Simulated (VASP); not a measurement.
# Gap, carriers and strain in K2Se (Fm-3m), part 6 of 8

The runs below take K2Se at its given cell and follow the band edges through several levels. The start is a cell from a database of measured crystal structures.

VASP 6.6.1, plane waves and PAW; the level of theory is named at each step.

So far, least gap on mesh and path (eV): step 3 (bands on a dense mesh, LDA) 1.90; step 5 (bands with spin-orbit coupling, LDA, spin-orbit coupling) 1.81; step 8 (bands on the mesh of the strain series, LDA) 1.90.

**9. Strained cell, atoms relaxed, strain hydrostatic -0.5 %**

Level of this step: LDA; plane waves and PAW (K_sv, Se) (VASP).

Strain can move atoms inside the cell where symmetry leaves them free, so a relaxation comes before the gap is read.

Contents of INCAR:

```
SYSTEM = K2Se
PREC = Accurate
ENCUT = 400
EDIFF = 1E-06
NELM = 100
ISMEAR = 0
SIGMA = 0.02
LREAL = .FALSE.
ALGO = Normal
GGA = CA
NBANDS = 18
LORBIT = 11
LWAVE = .FALSE.
LCHARG = .FALSE.
KPAR = 4
IBRION = 2
NSW = 30
ISIF = 2
EDIFFG = -0.003
```

Contents of POSCAR:

```
K2Se
1.0
    0.0000000000      3.8188100000      3.8188100000
    3.8188100000      0.0000000000      3.8188100000
    3.8188100000      3.8188100000      0.0000000000
K Se
2 1
Direct
    0.2500000000      0.2500000000      0.2500000000
    0.7500000000      0.7500000000      0.7500000000
    0.0000000000      0.0000000000      0.0000000000
```

Contents of KPOINTS:

```
Automatic mesh
0
Gamma
6 6 6
0 0 0
```

PAW data sets: K_sv and Se (LDA family, release 64).

Command:

```console
> mpirun -np 4 vasp_std
```

Output:

```text
[... set-up lines as in an earlier step ...]
 entering main loop
       N       E                     dE             d eps       ncg     rms          rms(c)
DAV:   1     0.133140911745E+03    0.13314E+03   -0.95583E+03   576   0.944E+02
DAV:   2     0.404213696321E+00   -0.13274E+03   -0.12956E+03   620   0.299E+02
DAV:   3    -0.106548246793E+02   -0.11059E+02   -0.11024E+02  1046   0.628E+01
DAV:   4    -0.109269867817E+02   -0.27216E+00   -0.27201E+00   802   0.933E+00
DAV:   5    -0.109364240427E+02   -0.94373E-02   -0.94364E-02   936   0.119E+00    0.513E+00
DAV:   6    -0.998467455321E+01    0.95175E+00   -0.24027E+00   750   0.612E+00    0.416E+00
DAV:   7    -0.988112195561E+01    0.10355E+00   -0.85153E-01   744   0.294E+00    0.289E+00
DAV:   8    -0.989342016446E+01   -0.12298E-01   -0.27937E-01   628   0.220E+00    0.129E+00
DAV:   9    -0.987412772831E+01    0.19292E-01   -0.79058E-02   654   0.917E-01    0.415E-01
DAV:  10    -0.987492444854E+01   -0.79672E-03   -0.69101E-03   744   0.337E-01    0.988E-02
DAV:  11    -0.987498678816E+01   -0.62340E-04   -0.56859E-04   720   0.803E-02    0.112E-01
DAV:  12    -0.987500999935E+01   -0.23211E-04   -0.13419E-04   806   0.367E-02    0.522E-02
DAV:  13    -0.987499615874E+01    0.13841E-04   -0.13176E-04   678   0.418E-02    0.621E-03
DAV:  14    -0.987499651162E+01   -0.35288E-06   -0.56357E-06   588   0.149E-02
   1 F= -.98749965E+01 E0= -.98749965E+01  d E =-.987500E+01
 curvature:   0.00 expect dE= 0.000E+00 dE for cont linesearch  0.000E+00
 trial: gam= 0.00000 g(F)=  0.121E-49 g(S)=  0.000E+00 ort = 0.000E+00 (trialstep = 0.100E+01)
 search vector abs. value=  0.100E-09
 reached required accuracy - stopping structural energy minimisation
```

The job ended after 8 s (4 MPI ranks of AMD EPYC 7R43, shared host; peak memory 0.6 GiB; 29 s of CPU time).

OUTCAR, selected parts (step 9):

```text
   ENCUT  =  400.0 eV  29.40 Ry    5.42 a.u.   8.81  8.81  8.81*2*pi/ulx,y,z

   NELECT =      24.0000    total number of electrons

 E-fermi :  -0.6844

 k-point     1 :       0.0000    0.0000    0.0000
  band No.  band energies     occupation
    ...
      8     -13.3581      2.00000
      9     -10.8926      2.00000
     10      -0.9747      2.00000
     11      -0.9747      2.00000
     12      -0.9747      2.00000
     13       1.1137      0.00000
     14       4.3293      0.00000
     15       4.3293      0.00000
     16       6.3896      0.00000
     17       6.3896      0.00000
    ...

  Total       -0.8477153     -0.8477153     -0.8477153      0.0000000     -0.0000000      0.0000000
  in kB      -12.1940074    -12.1940074    -12.1940074      0.0000000     -0.0000000      0.0000000
  external PRESSURE =     -12.1940074 kB  Pullay stress =       0.0000000 kB

 POSITION                                       TOTAL-FORCE (eV/Angst)
 -----------------------------------------------------------------------------------
      1.90941      1.90941      1.90941        -0.000000      0.000000     -0.000000
      5.72822      5.72822      5.72822        -0.000000     -0.000000     -0.000000
      0.00000      0.00000      0.00000         0.000000      0.000000      0.000000
 -----------------------------------------------------------------------------------
    total drift:                                0.000000      0.000000      0.000000

  FREE ENERGIE OF THE ION-ELECTRON SYSTEM (eV)
  ---------------------------------------------------
  free  energy   TOTEN  =        -9.8749965116 eV

  energy  without entropy=       -9.8749965116  energy(sigma->0) =       -9.87499651

[... 6 parts as in an earlier step ...]

[... 11 further parts left out ...]
```

CONTCAR:

```
K2Se
   1.00000000000000
     0.0000000000000000    3.8188100000000000    3.8188100000000000
     3.8188100000000000    0.0000000000000000    3.8188100000000000
     3.8188100000000000    3.8188100000000000    0.0000000000000000
  K               Se
     2     1
Direct
     0.2500000000000000    0.2500000000000000    0.2500000000000000
     0.7500000000000000    0.7500000000000000    0.7500000000000000
     0.0000000000000000    0.0000000000000000    0.0000000000000000
```

The forces vanish from the start, and no atom moves.

This step gave:

* SCF cycles: 14
* bands: 18
* free energy (TOTEN): -9.875 eV
* Fermi energy: -0.6844 eV
* pressure: -1.219 GPa
* gap on the k-mesh: 1.934 eV
* least direct gap on the k-mesh: 2.088 eV

**10. Bands of the strained cell, strain hydrostatic -0.5 %**

The gap is read at the strained, relaxed geometry.

INCAR: that of step 9 with these lines changed.

```diff
@@ -10,3 +10,3 @@
 GGA = CA
-NBANDS = 18
+NBANDS = 25
 LORBIT = 11
@@ -15,5 +15,2 @@
 KPAR = 4
-IBRION = 2
-NSW = 30
 ISIF = 2
-EDIFFG = -0.003
```

POSCAR is that of step 9.

KPOINTS is that of step 9.

Contents of KPOINTS_OPT:

```
Line mode
16
Line-mode
Reciprocal
  0.00000000   0.00000000   0.00000000 GAMMA
  0.50000000   0.00000000   0.50000000 X

  0.50000000   0.00000000   0.50000000 X
  0.50000000   0.25000000   0.75000000 W

  0.50000000   0.25000000   0.75000000 W
  0.37500000   0.37500000   0.75000000 K

  0.37500000   0.37500000   0.75000000 K
  0.00000000   0.00000000   0.00000000 GAMMA

  0.00000000   0.00000000   0.00000000 GAMMA
  0.50000000   0.50000000   0.50000000 L

  0.50000000   0.50000000   0.50000000 L
  0.62500000   0.25000000   0.62500000 U

  0.62500000   0.25000000   0.62500000 U
  0.50000000   0.25000000   0.75000000 W

  0.50000000   0.25000000   0.75000000 W
  0.50000000   0.50000000   0.50000000 L

  0.50000000   0.50000000   0.50000000 L
  0.37500000   0.37500000   0.75000000 K

  0.62500000   0.25000000   0.62500000 U
  0.50000000   0.00000000   0.50000000 X
```

Command:

```console
> mpirun -np 4 vasp_std
```

Output:

```text
[... set-up lines as in an earlier step ...]
 entering main loop
       N       E                     dE             d eps       ncg     rms          rms(c)
DAV:   1     0.134723715656E+03    0.13472E+03   -0.91818E+03   800   0.681E+02
DAV:   2    -0.499156342703E+00   -0.13522E+03   -0.13049E+03   939   0.233E+02
DAV:   3    -0.107098416548E+02   -0.10211E+02   -0.10157E+02  1495   0.448E+01
DAV:   4    -0.109285596118E+02   -0.21872E+00   -0.21859E+00  1096   0.628E+00
DAV:   5    -0.109363453962E+02   -0.77858E-02   -0.77849E-02  1272   0.856E-01    0.514E+00
DAV:   6    -0.998571789742E+01    0.95063E+00   -0.14757E+00  1116   0.440E+00    0.435E+00
DAV:   7    -0.988335180605E+01    0.10237E+00   -0.60585E-01  1070   0.211E+00    0.272E+00
DAV:   8    -0.988603010016E+01   -0.26783E-02   -0.15990E-01   956   0.134E+00    0.712E-01
DAV:   9    -0.987391005282E+01    0.12120E-01   -0.58849E-02   973   0.651E-01    0.219E-01
DAV:  10    -0.987543726583E+01   -0.15272E-02   -0.73342E-03   973   0.289E-01    0.997E-02
DAV:  11    -0.987496523614E+01    0.47203E-03   -0.23748E-03   989   0.137E-01    0.542E-02
DAV:  12    -0.987498946021E+01   -0.24224E-04   -0.23629E-04  1087   0.442E-02    0.380E-02
DAV:  13    -0.987499719466E+01   -0.77345E-05   -0.41509E-05   943   0.163E-02    0.847E-03
DAV:  14    -0.987499649039E+01    0.70427E-06   -0.54236E-06  1008   0.727E-03
   1 F= -.98749965E+01 E0= -.98749965E+01  d E =-.336803E-24
 Start KPOINTS_OPT (optional k-point list driver)
k-point batch [1-16\160]
       N       E                     dE             ncg
DAV:   1    -0.261742360848E+04   -0.73051E+04      800
DAV:   2    -0.476777153667E+04   -0.21503E+04      933
DAV:   3    -0.492955757157E+04   -0.16179E+03     1504
DAV:   4    -0.493375543409E+04   -0.41979E+01     1103
DAV:   5    -0.493392361079E+04   -0.16818E+00     1311
DAV:   6    -0.493392536773E+04   -0.17569E-02     1118
DAV:   7    -0.493392539257E+04   -0.24846E-04     1336
DAV:   8    -0.493392539300E+04   -0.43225E-06      902
[...]
k-point batch [145-160\160]
       N       E                     dE             ncg
DAV:   1    -0.261176643028E+04   -0.11606E+05      808
DAV:   2    -0.476580427522E+04   -0.21540E+04      920
DAV:   3    -0.493234659943E+04   -0.16654E+03     1503
DAV:   4    -0.493705942371E+04   -0.47128E+01     1119
DAV:   5    -0.493719837301E+04   -0.13895E+00     1319
DAV:   6    -0.493720041825E+04   -0.20452E-02     1136
DAV:   7    -0.493720045426E+04   -0.36015E-04     1319
DAV:   8    -0.493720045474E+04   -0.48184E-06      984
```

Elapsed: 57 s, on 4 MPI ranks; peak memory 0.7 GiB.

OUTCAR, selected parts (step 10):

```text
   NELECT =      24.0000    total number of electrons

 E-fermi :  -0.6815

 k-point     1 :       0.0000    0.0000    0.0000
  band No.  band energies     occupation
    ...
      8     -13.3584      2.00000
      9     -10.8927      2.00000
     10      -0.9748      2.00000
     11      -0.9748      2.00000
     12      -0.9748      2.00000
     13       1.1137      0.00000
     14       4.3292      0.00000
     15       4.3292      0.00000
     16       6.3895      0.00000
     17       6.3895      0.00000
    ...

  Total       -0.8454947     -0.8454947     -0.8454947      0.0000000      0.0000000      0.0000000
  in kB      -12.1620650    -12.1620650    -12.1620650      0.0000000      0.0000000      0.0000000
  external PRESSURE =     -12.1620650 kB  Pullay stress =       0.0000000 kB

 POSITION                                       TOTAL-FORCE (eV/Angst)
 -----------------------------------------------------------------------------------
      1.90941      1.90941      1.90941         0.000000      0.000000     -0.000000
      5.72822      5.72822      5.72822        -0.000000     -0.000000      0.000000
      0.00000      0.00000      0.00000        -0.000000     -0.000000      0.000000
 -----------------------------------------------------------------------------------
    total drift:                                0.000000      0.000000      0.000000

  FREE ENERGIE OF THE ION-ELECTRON SYSTEM (eV)
  ---------------------------------------------------
  free  energy   TOTEN  =        -9.8749964904 eV

  energy  without entropy=       -9.8749964904  energy(sigma->0) =       -9.87499649

[... 8 parts as in an earlier step ...]

[... 9 further parts left out ...]
```

This step gave:

```
bands                             : 25
Fermi energy                      : -0.6815 eV
pressure                          : -1.216 GPa
least gap on mesh and path        : 1.934 eV
least direct gap on mesh and path : 2.088 eV
```

The electronic bands at the labelled points (eV, zero at the valence-band top; v1 is the highest filled band, c1 the lowest empty one):

```
          point     v3     v2     v1    c1    c2    c3    c4
              Γ  -0.15  -0.15  -0.15  1.93  5.15  5.15  7.21
0.53 of the way  -0.66  -0.07  -0.07  3.41  4.61  5.63  5.75
              X  -0.82   0.00   0.00  3.19  4.76  6.21  6.41
0.47 of the way  -0.73  -0.12  -0.01  3.29  4.91  6.00  6.42
              W  -0.43  -0.43  -0.02  3.43  5.37  5.37  6.18
0.47 of the way  -0.56  -0.30  -0.02  3.43  5.11  5.68  6.21
              K  -0.61  -0.25  -0.01  3.44  4.98  5.99  6.24
0.47 of the way  -0.57  -0.16  -0.07  3.56  4.93  5.21  6.24
              Γ  -0.15  -0.15  -0.15  1.93  5.15  5.15  7.21
0.47 of the way  -0.51  -0.10  -0.10  2.94  5.20  5.20  6.16
              L  -0.71  -0.04  -0.04  4.34  4.54  5.38  5.38
0.47 of the way  -0.62  -0.19  -0.03  3.99  4.73  5.59  5.63
              U  -0.61  -0.25  -0.01  3.44  4.98  5.99  6.24
0.53 of the way  -0.56  -0.30  -0.02  3.43  5.11  5.68  6.21
              W  -0.43  -0.43  -0.02  3.43  5.37  5.37  6.18
0.47 of the way  -0.57  -0.27  -0.02  3.79  4.95  5.57  5.75
              L  -0.71  -0.04  -0.04  4.34  4.54  5.38  5.38
0.47 of the way  -0.62  -0.19  -0.03  3.99  4.73  5.59  5.63
              K  -0.61  -0.25  -0.01  3.44  4.98  5.99  6.24
      jump to U  -0.61  -0.25  -0.01  3.44  4.98  5.99  6.24
0.53 of the way  -0.77  -0.06   0.00  3.24  4.83  6.24  6.26
              X  -0.82   0.00   0.00  3.19  4.76  6.21  6.41
```

Of the projections kept (K, Se), the largest for each band there; the rest of the weight can lie on other orbitals:

```
point       v3       v2       v1      c1       c2      c3       c4
    Γ  Se 0.93  Se 0.93  Se 0.93  K 0.51   K 0.94  K 0.94   K 0.71
    X  Se 0.90  Se 0.92  Se 0.92  K 0.91   K 0.91  K 1.00  Se 0.65
    W  Se 0.90  Se 0.90  Se 0.91  K 0.80   K 0.70  K 0.70   K 0.87
    K  Se 0.90  Se 0.90  Se 0.92  K 0.79   K 0.76  K 0.51   K 0.90
    Γ  Se 0.93  Se 0.93  Se 0.93  K 0.51   K 0.94  K 0.94   K 0.71
    L  Se 0.88  Se 0.93  Se 0.93  K 0.68  Se 0.61  K 0.91   K 0.91
```

For the least gap on mesh and path, step 8 gave 1.90 eV; this run, with strain hydrostatic -0.5 %, gives 1.93 eV.

**11. Strained cell, atoms relaxed, strain hydrostatic 0.5 %**

INCAR: that of step 10 with these lines changed.

```diff
@@ -10,3 +10,3 @@
 GGA = CA
-NBANDS = 25
+NBANDS = 18
 LORBIT = 11
@@ -15,2 +15,5 @@
 KPAR = 4
+IBRION = 2
+NSW = 30
 ISIF = 2
+EDIFFG = -0.003
```

Contents of POSCAR:

```
K2Se
1.0
    0.0000000000      3.8571900000      3.8571900000
    3.8571900000      0.0000000000      3.8571900000
    3.8571900000      3.8571900000      0.0000000000
K Se
2 1
Direct
    0.2500000000      0.2500000000      0.2500000000
    0.7500000000      0.7500000000      0.7500000000
    0.0000000000      0.0000000000      0.0000000000
```

KPOINTS is that of step 10.

Command:

```console
> mpirun -np 4 vasp_std
```

Output:

```text
[... set-up lines as in an earlier step ...]
 entering main loop
       N       E                     dE             d eps       ncg     rms          rms(c)
DAV:   1     0.134678839947E+03    0.13468E+03   -0.95408E+03   576   0.943E+02
DAV:   2     0.105671790394E+01   -0.13362E+03   -0.12982E+03   618   0.292E+02
DAV:   3    -0.106456131443E+02   -0.11702E+02   -0.11672E+02  1058   0.658E+01
DAV:   4    -0.109057502481E+02   -0.26014E+00   -0.26001E+00   830   0.914E+00
[...]
DAV:  12    -0.984508807505E+01   -0.30453E-04   -0.11058E-04   746   0.369E-02    0.453E-02
DAV:  13    -0.984507437066E+01    0.13704E-04   -0.16563E-04   684   0.425E-02    0.731E-03
DAV:  14    -0.984507419611E+01    0.17454E-06   -0.81915E-06   640   0.164E-02
   1 F= -.98450742E+01 E0= -.98450742E+01  d E =-.984507E+01
[...]
reached required accuracy - stopping structural energy minimisation
```

Wall time 8.2 s (4 MPI ranks); peak memory 0.58 GiB; 30 s of CPU time.

OUTCAR, selected parts (step 11):

```text
  Total       -1.1718977     -1.1718977     -1.1718977     -0.0000000      0.0000000     -0.0000000
  in kB      -16.3590172    -16.3590172    -16.3590172     -0.0000000      0.0000000     -0.0000000
  external PRESSURE =     -16.3590172 kB  Pullay stress =       0.0000000 kB

 POSITION                                       TOTAL-FORCE (eV/Angst)
 -----------------------------------------------------------------------------------
      1.92860      1.92860      1.92860         0.000000      0.000000      0.000000
      5.78579      5.78579      5.78579        -0.000000     -0.000000     -0.000000
      0.00000      0.00000      0.00000         0.000000      0.000000      0.000000
 -----------------------------------------------------------------------------------
    total drift:                                0.000000      0.000000      0.000000

  FREE ENERGIE OF THE ION-ELECTRON SYSTEM (eV)
  ---------------------------------------------------
  free  energy   TOTEN  =        -9.8450741961 eV

  energy  without entropy=       -9.8450741961  energy(sigma->0) =       -9.84507420

[... 2 parts as in an earlier step ...]

[... 2 further parts left out ...]
[key lines of the parts left out:]
E-fermi :  -0.7425
```

The forces vanish from the start, and no atom moves.

**12. Bands of the strained cell, strain hydrostatic 0.5 %**

INCAR: that of step 11 with these lines changed.

```diff
@@ -10,3 +10,3 @@
 GGA = CA
-NBANDS = 18
+NBANDS = 25
 LORBIT = 11
@@ -15,5 +15,2 @@
 KPAR = 4
-IBRION = 2
-NSW = 30
 ISIF = 2
-EDIFFG = -0.003
```

POSCAR is that of step 11.

KPOINTS is that of step 11.

KPOINTS_OPT is that of step 10.

Command:

```console
> mpirun -np 4 vasp_std
```

Output:

```text
[... set-up lines as in an earlier step ...]
 entering main loop
       N       E                     dE             d eps       ncg     rms          rms(c)
DAV:   1     0.137909494485E+03    0.13791E+03   -0.89177E+03   800   0.669E+02
DAV:   2    -0.223470518055E+00   -0.13813E+03   -0.13243E+03   931   0.236E+02
DAV:   3    -0.106628050711E+02   -0.10439E+02   -0.10386E+02  1472   0.451E+01
DAV:   4    -0.109079689520E+02   -0.24516E+00   -0.24496E+00  1120   0.675E+00
[...]
DAV:  13    -0.984507643515E+01   -0.99012E-05   -0.74526E-05   950   0.211E-02    0.853E-03
DAV:  14    -0.984507411586E+01    0.23193E-05   -0.14142E-05   965   0.102E-02    0.324E-03
DAV:  15    -0.984507423230E+01   -0.11644E-06   -0.88625E-07   720   0.295E-03
   1 F= -.98450742E+01 E0= -.98450742E+01  d E =-.250521E-20
 Start KPOINTS_OPT (optional k-point list driver)
k-point batch [1-16\160]
       N       E                     dE             ncg
DAV:   1    -0.265870986938E+04   -0.72209E+04      800
DAV:   2    -0.481297667256E+04   -0.21543E+04      955
DAV:   3    -0.497641716115E+04   -0.16344E+03     1447
DAV:   4    -0.498165922241E+04   -0.52421E+01     1152
DAV:   5    -0.498181875418E+04   -0.15953E+00     1255
DAV:   6    -0.498181978401E+04   -0.10298E-02     1088
DAV:   7    -0.498181980605E+04   -0.22043E-04     1311
DAV:   8    -0.498181980637E+04   -0.32084E-06      976
[...]
k-point batch [145-160\160]
       N       E                     dE             ncg
DAV:   1    -0.263615098484E+04   -0.11479E+05      800
DAV:   2    -0.480959606804E+04   -0.21734E+04      931
DAV:   3    -0.498046975499E+04   -0.17087E+03     1471
DAV:   4    -0.498571957462E+04   -0.52498E+01     1176
DAV:   5    -0.498585645716E+04   -0.13688E+00     1256
DAV:   6    -0.498585856449E+04   -0.21073E-02     1216
DAV:   7    -0.498585857916E+04   -0.14670E-04     1256
DAV:   8    -0.498585857942E+04   -0.26284E-06     1024
```

Run time: 59 s. Hardware: 4 MPI ranks; peak memory 0.7 GiB; 3.9 min of CPU time.

OUTCAR, selected parts (step 12):

```text
  Total       -1.1718346     -1.1718346     -1.1718346      0.0000000      0.0000000      0.0000000
  in kB      -16.3581357    -16.3581357    -16.3581357      0.0000000      0.0000000      0.0000000
  external PRESSURE =     -16.3581357 kB  Pullay stress =       0.0000000 kB

 POSITION                                       TOTAL-FORCE (eV/Angst)
 -----------------------------------------------------------------------------------
      1.92860      1.92860      1.92860         0.000000     -0.000000      0.000000
      5.78579      5.78579      5.78579        -0.000000      0.000000     -0.000000
      0.00000      0.00000      0.00000         0.000000      0.000000      0.000000
 -----------------------------------------------------------------------------------
    total drift:                                0.000000      0.000000      0.000000

  FREE ENERGIE OF THE ION-ELECTRON SYSTEM (eV)
  ---------------------------------------------------
  free  energy   TOTEN  =        -9.8450742323 eV

  energy  without entropy=       -9.8450742323  energy(sigma->0) =       -9.84507423

[... 2 parts as in an earlier step ...]

[... 1 further part left out ...]
[key lines of the parts left out:]
E-fermi :  -0.7902
```

The run ends at a pressure of -1.64 GPa.

(Part 6 of 8 ends here.)

[Lines on the potential files, build, host, timing and source positions are cut from VASP's logs without a mark.]

[Logs are printed without paths, hosts, clocks, repeated set-up lines and the standing remarks that a program may print on its own settings, such as how far it seeks lower states.]

[Hosts, paths, dates, database ids (printed as entryN), source tags and the programs' standing remarks are cut or masked in the printed files.]

[In band tables of VASP the shares of atoms and orbitals are scaled to a sum of 1 inside the atoms' spheres.]

[Gaps and slopes under strain along one axis are those of the sampled path and mesh points; where strain splits equal valleys, another of them can be the edge.]
